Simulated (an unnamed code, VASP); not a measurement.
# HfO2 in two plane-wave programs, part 2 of 2

Aim: how closely do two programs agree when they are given the same cell, functional and k mesh? The cell is taken from a series of runs on this material, whose earlier steps may have relaxed, scaled, displaced or heated it; both programs get it as it stands.

VASP 6.6.1 and the unnamed code.

So far: Starting point; the unnamed code: zone-centre phonons, r2SCAN.

## Step 3: VASP: zone-centre phonons, r2SCAN

Level of this step: r2SCAN; plane waves and PAW (Hf_pv, O) (VASP).

The same cell, functional and mesh now go to VASP, with its own data sets.

Lines of VASP's logs that name or quote its potential files are left out.

File INCAR:

```
SYSTEM = HfO2
PREC = Accurate
ENCUT = 660
EDIFF = 1E-08
NELM = 120
ISMEAR = 0
SIGMA = 0.01
LREAL = .FALSE.
ALGO = Normal
METAGGA = R2SCAN
LASPH = .TRUE.
NBANDS = 17
LORBIT = 11
LWAVE = .FALSE.
LCHARG = .FALSE.
ISIF = 2
IBRION = 6
NFREE = 2
POTIM = 0.015
NSW = 1
GGA_COMPAT = .FALSE.
EFERMI = MIDGAP
LMIXTAU = .TRUE.
KPAR = 2
```

File POSCAR:

```
HfO2
1.0
    0.0000000000      2.5292571442      2.5292571442
    2.5292571442      0.0000000000      2.5292571442
    2.5292571442      2.5292571442      0.0000000000
Hf O
1 2
Direct
    0.0000000000      0.0000000000      0.0000000000
    0.2500000000      0.2500000000      0.2500000000
    0.7500000000      0.7500000000      0.7500000000
```

File KPOINTS:

```
Automatic mesh
0
Gamma
8 8 8
0 0 0
```

The projector-augmented-wave data sets are Hf_pv and O (PBE family, release 64).

On the command line:

```sh
$ mpirun -np 2 vasp_std
```

Numbers of over 12 decimals in the logs are rounded to 6 here.

Log:

```text
[banner, memory and clock lines left out]
running    2 mpi-ranks, on    1 nodes
 distrk:  each k-point on    1 cores,    2 groups
 distr:  one band on    1 cores,    1 groups

 POSCAR found type information on POSCAR HfO
 POSCAR found :  2 types and       3 ions
|                                                                             |
|               ----> ADVICE to this user running VASP <----                  |
|                                                                             |
|     You enforced a specific xc type in the INCAR file but a different       |
|     [... a line on the potential file left out ...]
|     I HOPE YOU KNOW WHAT YOU ARE DOING!                                     |
|                                                                             |

 LDA part: xc-table for (None), standard interpolation
 POSCAR, INCAR and KPOINTS ok, starting setup
 FFT: planning ... GRIDC
 FFT: planning ... GRID_SOFT
 FFT: planning ... GRID
 WAVECAR not read
 entering main loop
       N       E                     dE             d eps       ncg     rms          rms(c)
DAV:   1     0.698473093503E+02    0.69847E+02   -0.15076E+04   986   0.159E+03
DAV:   2    -0.760324863929E+02   -0.14588E+03   -0.14145E+03  1290   0.338E+02
DAV:   3    -0.806297587399E+02   -0.45973E+01   -0.45862E+01  1192   0.541E+01
DAV:   4    -0.806573929674E+02   -0.27634E-01   -0.27626E-01  1246   0.454E+00
DAV:   5    -0.806575886303E+02   -0.19566E-03   -0.19565E-03  1174   0.361E-01    0.522E+01
DAV:   6    -0.681237272089E+02    0.12534E+02   -0.12695E+01  1020   0.285E+01    0.396E+01
DAV:   7    -0.695704657590E+02   -0.14467E+01   -0.21858E+00  1165   0.130E+01    0.248E+01
DAV:   8    -0.655239324176E+02    0.40465E+01   -0.15259E+00  1003   0.143E+01    0.573E+00
DAV:   9    -0.682886323430E+02   -0.27647E+01   -0.95112E-01   997   0.977E+00    0.596E+00
DAV:  10    -0.686427664280E+02   -0.35413E+00   -0.65680E-01   999   0.652E+00    0.146E+00
DAV:  11    -0.685601940807E+02    0.82572E-01   -0.40599E-02  1000   0.217E+00    0.106E+00
DAV:  12    -0.685554731119E+02    0.47210E-02   -0.47031E-03  1221   0.655E-01    0.642E-01
DAV:  13    -0.685602807118E+02   -0.48076E-02   -0.60912E-03  1042   0.636E-01    0.106E-01
DAV:  14    -0.685601707680E+02    0.10994E-03   -0.58782E-04  1112   0.192E-01    0.959E-02
DAV:  15    -0.685601730770E+02   -0.23090E-05   -0.16790E-04  1170   0.881E-02    0.329E-02
DAV:  16    -0.685601765896E+02   -0.35126E-05   -0.10989E-05  1045   0.397E-02    0.751E-03
DAV:  17    -0.685601792618E+02   -0.26722E-05   -0.44601E-06  1241   0.205E-02    0.409E-03
DAV:  18    -0.685601810446E+02   -0.17828E-05   -0.51793E-07  1023   0.855E-03    0.139E-03
DAV:  19    -0.685601806311E+02    0.41344E-06   -0.36784E-08  1196   0.237E-03    0.318E-03
DAV:  20    -0.685601807728E+02   -0.14173E-06   -0.14612E-08   747   0.117E-03    0.180E-03
DAV:  21    -0.685601807847E+02   -0.11896E-07   -0.64884E-09   678   0.926E-04    0.276E-04
DAV:  22    -0.685601807941E+02   -0.93221E-08   -0.14161E-09   534   0.365E-04
   1 F= -.68560181E+02 E0= -.68560181E+02  d E =0.000000E+00
[...]
2 F= -.68559620E+02 E0= -.68559620E+02  d E =0.000000E+00
[...]
3 F= -.68559620E+02 E0= -.68559620E+02  d E =0.000000E+00
[...]
4 F= -.68558900E+02 E0= -.68558900E+02  d E =0.000000E+00
 Finite differences progress:
  Degree of freedom:   2/  2
  Displacement:        1/  2
  Total:               3/  4
 bond charge predicted
       N       E                     dE             d eps       ncg     rms          rms(c)
DAV:   1    -0.685626431850E+02   -0.37427E-02   -0.34571E+00  3230   0.131E+01    0.972E-01
DAV:   2    -0.685611955553E+02    0.14476E-02   -0.34056E-02  4116   0.148E+00    0.687E-01
DAV:   3    -0.685604532169E+02    0.74234E-03   -0.32343E-03  3924   0.662E-01    0.209E-01
DAV:   4    -0.685582514832E+02    0.22017E-02   -0.28994E-03  3241   0.638E-01    0.889E-02
DAV:   5    -0.685581545077E+02    0.96975E-04   -0.24498E-03  3232   0.577E-01    0.326E-02
DAV:   6    -0.685588979953E+02   -0.74349E-03   -0.55512E-04  3247   0.266E-01    0.146E-02
DAV:   7    -0.685588909469E+02    0.70483E-05   -0.31749E-05  4274   0.600E-02    0.755E-03
DAV:   8    -0.685588989352E+02   -0.79883E-05   -0.10634E-05  3300   0.380E-02    0.292E-03
DAV:   9    -0.685588999791E+02   -0.10439E-05   -0.18084E-07  3908   0.463E-03    0.186E-03
DAV:  10    -0.685589004023E+02   -0.42323E-06   -0.32525E-07  3318   0.650E-03    0.642E-04
DAV:  11    -0.685589004176E+02   -0.15237E-07   -0.17342E-08  3312   0.165E-03    0.412E-04
DAV:  12    -0.685589004249E+02   -0.73424E-08   -0.17272E-09  1856   0.555E-04
   5 F= -.68558900E+02 E0= -.68558900E+02  d E =0.000000E+00
 Finite differences progress:
  Degree of freedom:   2/  2
  Displacement:        2/  2
  Total:               4/  4
```

From OUTCAR (step 3):

```text
ion  position               nearest neighbor table
   1  0.000  0.000  0.000-   3 2.19   3 2.19   3 2.19   2 2.19   3 2.19   2 2.19   2 2.19   2 2.19

  LATTYP: Found a face centered cubic cell.
 ALAT       =     5.0585142884

 Subroutine GETGRP returns: Found 48 space group operations
 (whereof 48 operations were pure point group operations)

The static configuration has the point symmetry O_h .

 Found     29 irreducible k-points:

   k-points           NKPTS =     29   k-points in BZ     NKDIM =     29   number of bands    NBANDS=     17

   dimension x,y,z NGX =    30 NGY =   30 NGZ =   30
   dimension x,y,z NGXF=    60 NGYF=   60 NGZF=   60

   ENCUT  =  660.0 eV  48.51 Ry    6.96 a.u.   7.49  7.49  7.49*2*pi/ulx,y,z

   NELECT =      22.0000    total number of electrons

 k-points in reciprocal lattice and weights: Automatic mesh
   0.00000000  0.00000000  0.00000000       0.002
   0.12500000  0.00000000  0.00000000       0.016
   0.25000000  0.00000000  0.00000000       0.016
   0.37500000  0.00000000  0.00000000       0.016
   0.50000000  0.00000000  0.00000000       0.008
   0.12500000  0.12500000  0.00000000       0.012
   0.25000000  0.12500000  0.00000000       0.047
   0.37500000  0.12500000  0.00000000       0.047
   0.50000000  0.12500000  0.00000000       0.047
[...]
-0.37500000  0.50000000  0.12500000       0.023
  -0.25000000  0.50000000  0.25000000       0.012

 average (electrostatic) potential at core
       1 -43.1533       2 -73.2343       3 -73.2341

 E-fermi :   6.1231

 k-point     1 :       0.0000    0.0000    0.0000
  band No.  band energies     occupation
    ...
      7      -1.5185      2.00000
      8      -1.4994      2.00000
      9       3.3151      2.00000
     10       3.3245      2.00000
     11       3.3331      2.00000
     12       8.3883      0.00000
     13       8.3894      0.00000
     14      10.4866      0.00000
     15      14.9981      0.00000
     16      15.0526      0.00000
    ...

 k-point     2 :       0.1250    0.0000    0.0000
  band No.  band energies     occupation
    ...
      7      -1.3454      2.00000
      8      -1.1055      2.00000
      9       2.8759      2.00000
     10       3.0376      2.00000
     11       3.0481      2.00000
     12       8.6665      0.00000
     13       8.6744      0.00000
     14      11.0762      0.00000
     15      14.3691      0.00000
     16      14.7171      0.00000
    ...

 k-point     3 :       0.2500    0.0000    0.0000
  band No.  band energies     occupation
    ...
      7      -0.9633      2.00000
      8      -0.1139      2.00000
      9       1.9624      2.00000
     10       2.5142      2.00000
     11       2.5159      2.00000
     12       9.0838      0.00000
     13       9.1088      0.00000
     14      11.5694      0.00000
     15      13.9589      0.00000
     16      14.2194      0.00000
    ...

  Total       -0.8698173     -0.8747755     -0.8747755      0.0000000      0.1004765      0.0000000
  in kB      -43.0655196    -43.3110031    -43.3110031      0.0000000      4.9746907      0.0000000
  external PRESSURE =     -43.2291753 kB  Pullay stress =       0.0000000 kB

  energy-cutoff  :      660.00
  volume of cell :       32.36
      direct lattice vectors                 reciprocal lattice vectors
     0.000000000  2.529257144  2.529257144    -0.197686503  0.197686503  0.197686503
     2.529257144  0.000000000  2.529257144     0.197686503 -0.197686503  0.197686503
     2.529257144  2.529257144  0.000000000     0.197686503  0.197686503 -0.197686503

 POSITION                                       TOTAL-FORCE (eV/Angst)
 -----------------------------------------------------------------------------------
      0.00000      0.00000      0.00000        -0.038981     -0.000000     -0.000000
      1.24963      1.26463      1.26463         0.171287      0.000000      0.000000
      3.79389      3.79389      3.79389        -0.132306      0.000000      0.000000
 -----------------------------------------------------------------------------------
    total drift:                               -0.001012      0.000000      0.000000

  FREE ENERGIE OF THE ION-ELECTRON SYSTEM (eV)
  ---------------------------------------------------
  free  energy   TOTEN  =       -68.5589004249 eV

  energy  without entropy=      -68.5589004249  energy(sigma->0) =      -68.55890042

 Eigenvectors and eigenvalues of the dynamical matrix
 ----------------------------------------------------

   1 f  =   17.580546 THz   110.461831 2PiTHz  586.423908 cm-1    72.707265 meV
             X         Y         Z           dx          dy          dz
      0.000000  0.000000  0.000000     0.000000   -0.000000    0.000000
      1.264629  1.264629  1.264629    -0.707080    0.006162   -0.000000
      3.793886  3.793886  3.793886     0.707080   -0.006162   -0.000000

   2 f  =   17.580546 THz   110.461831 2PiTHz  586.423908 cm-1    72.707265 meV
             X         Y         Z           dx          dy          dz
      0.000000  0.000000  0.000000     0.000000    0.000000    0.000000
      1.264629  1.264629  1.264629     0.000000    0.000000    0.707107
      3.793886  3.793886  3.793886    -0.000000   -0.000000   -0.707107

   3 f  =   17.580546 THz   110.461831 2PiTHz  586.423908 cm-1    72.707265 meV
             X         Y         Z           dx          dy          dz
      0.000000  0.000000  0.000000     0.000000    0.000000   -0.000000
      1.264629  1.264629  1.264629    -0.006162   -0.707080    0.000000
      3.793886  3.793886  3.793886     0.006162    0.707080   -0.000000

   4 f  =    6.826894 THz    42.894637 2PiTHz  227.720656 cm-1    28.233750 meV
             X         Y         Z           dx          dy          dz
      0.000000  0.000000  0.000000    -0.017397   -0.261364    0.286061
      1.264629  1.264629  1.264629     0.029233    0.439176   -0.480674
      3.793886  3.793886  3.793886     0.029233    0.439176   -0.480674

   5 f  =    6.826894 THz    42.894637 2PiTHz  227.720656 cm-1    28.233750 meV
             X         Y         Z           dx          dy          dz
      0.000000  0.000000  0.000000     0.019015    0.285428    0.261942
      1.264629  1.264629  1.264629    -0.031952   -0.479611   -0.440148
      3.793886  3.793886  3.793886    -0.031952   -0.479611   -0.440148

   6 f  =    6.826894 THz    42.894637 2PiTHz  227.720656 cm-1    28.233750 meV
             X         Y         Z           dx          dy          dz
      0.000000  0.000000  0.000000    -0.387015    0.025773    0.000011
      1.264629  1.264629  1.264629     0.650309   -0.043307   -0.000018
      3.793886  3.793886  3.793886     0.650309   -0.043307   -0.000018

   7 f/i=    0.015069 THz     0.094681 2PiTHz    0.502646 cm-1     0.062320 meV
             X         Y         Z           dx          dy          dz
      0.000000  0.000000  0.000000     0.036433   -0.096151    0.915960
      1.264629  1.264629  1.264629     0.010841   -0.028611    0.272555
      3.793886  3.793886  3.793886     0.010841   -0.028611    0.272555

   8 f/i=    0.015069 THz     0.094681 2PiTHz    0.502646 cm-1     0.062320 meV
             X         Y         Z           dx          dy          dz
      0.000000  0.000000  0.000000    -0.487358    0.775804    0.100823
      1.264629  1.264629  1.264629    -0.145019    0.230850    0.030001
      3.793886  3.793886  3.793886    -0.145019    0.230850    0.030001

   9 f/i=    0.015069 THz     0.094681 2PiTHz    0.502646 cm-1     0.062320 meV
             X         Y         Z           dx          dy          dz
      0.000000  0.000000  0.000000     0.781480    0.488301    0.020175
      1.264629  1.264629  1.264629     0.232539    0.145300    0.006003
      3.793886  3.793886  3.793886     0.232539    0.145300    0.006003

 ELASTIC MODULI CONTR FROM IONIC RELAXATION (kBar)
 Direction    XX          YY          ZZ          XY          YZ          ZX
 --------------------------------------------------------------------------------
 XX          -0.0000      0.0000     -0.0000      0.0000      0.0000      0.0000
 YY           0.0000     -0.0000      0.0000     -0.0000     -0.0000     -0.0000
 ZZ           0.0000      0.0000     -0.0000      0.0000     -0.0000      0.0000
 XY          -0.0000     -0.0000      0.0000   -219.6082      0.0000     -0.0000
 YZ           0.0000     -0.0000      0.0000     -0.0000   -219.6082     -0.0000
 ZX           0.0000     -0.0000      0.0000     -0.0000     -0.0000   -219.6082
 --------------------------------------------------------------------------------

 total charge
# of ion       s       p       d       tot
------------------------------------------
    1        0.298   6.576   1.326   8.201
    2        1.563   3.588   0.000   5.151
    3        1.563   3.588   0.000   5.151
--------------------------------------------------
tot          3.424  13.753   1.326  18.503

[... 3 further parts left out ...]
```

The last energy, forces, stress and levels in OUTCAR belong to the last displaced cell, not to the cell of POSCAR. Harder data sets than Hf_pv exist (the GW ones), and pressures, volumes and forces can shift noticeably with them.

Levels, forces or a CONTCAR printed for this step are those of its last displaced cell, not of the structure at rest.

## Step 4: Side by side

Known differences besides the potentials themselves: VASP keeps PBE cores, the unnamed code makes them for the functional; fixed occupations in the unnamed code, narrow Gaussian smearing in VASP; the data sets hold 38 valence electrons in the unnamed code (on its default PAW (the set named soft_2) files) and 22 in VASP; the cutoff is 500 eV in the unnamed code and 660 eV in VASP; VASP uses finite displacements, the unnamed code perturbation theory. Total energies have different zeros and are not compared.

Compared:

```tsv
quantity	unnamed code	VASP	difference
optical mode 1 to 3 (cm⁻¹)	238.0	227.7	+4.52 %
optical mode 4 to 6 (cm⁻¹)	593.1	586.4	+1.14 %
```

Modes are paired by rising frequency, not by their patterns, so a pair may set unlike modes beside each other; they are those without the splitting of longitudinal modes.

## Step 5: Outcome

- r.m.s. difference of the optical zone-centre modes, each program's sorted by frequency (zone-centre phonons, r2SCAN): 8.7 cm⁻¹
- difference in optical mode 1 to 3 (zone-centre phonons, r2SCAN): +4.5 %

The r.m.s. difference of the optical zone-centre modes, each program's sorted by frequency is 8.7 cm⁻¹ (zone-centre phonons, r2SCAN). The data sets hold unlike numbers of valence electrons (38 in the unnamed code and 22 in VASP), so part of the differences may come from the potentials. Among the rows given in per cent, the largest difference of the zone-centre phonons, r2SCAN pair is in optical mode 1 to 3, +4.5 %. How closely two codes agree says nothing of how well the functional describes the real material.

[Lines on the potential files, build, host, timing and source positions are cut from VASP's logs without a mark.]

[Logs are printed without paths, hosts, clocks, repeated set-up lines and the standing remarks that a program may print on its own settings, such as how far it seeks lower states.]

[Hosts, paths, dates, database ids (printed as entryN), source tags and the programs' standing remarks are cut or masked in the printed files.]

[VASP runs that did not converge can be left out without a line of their own.]
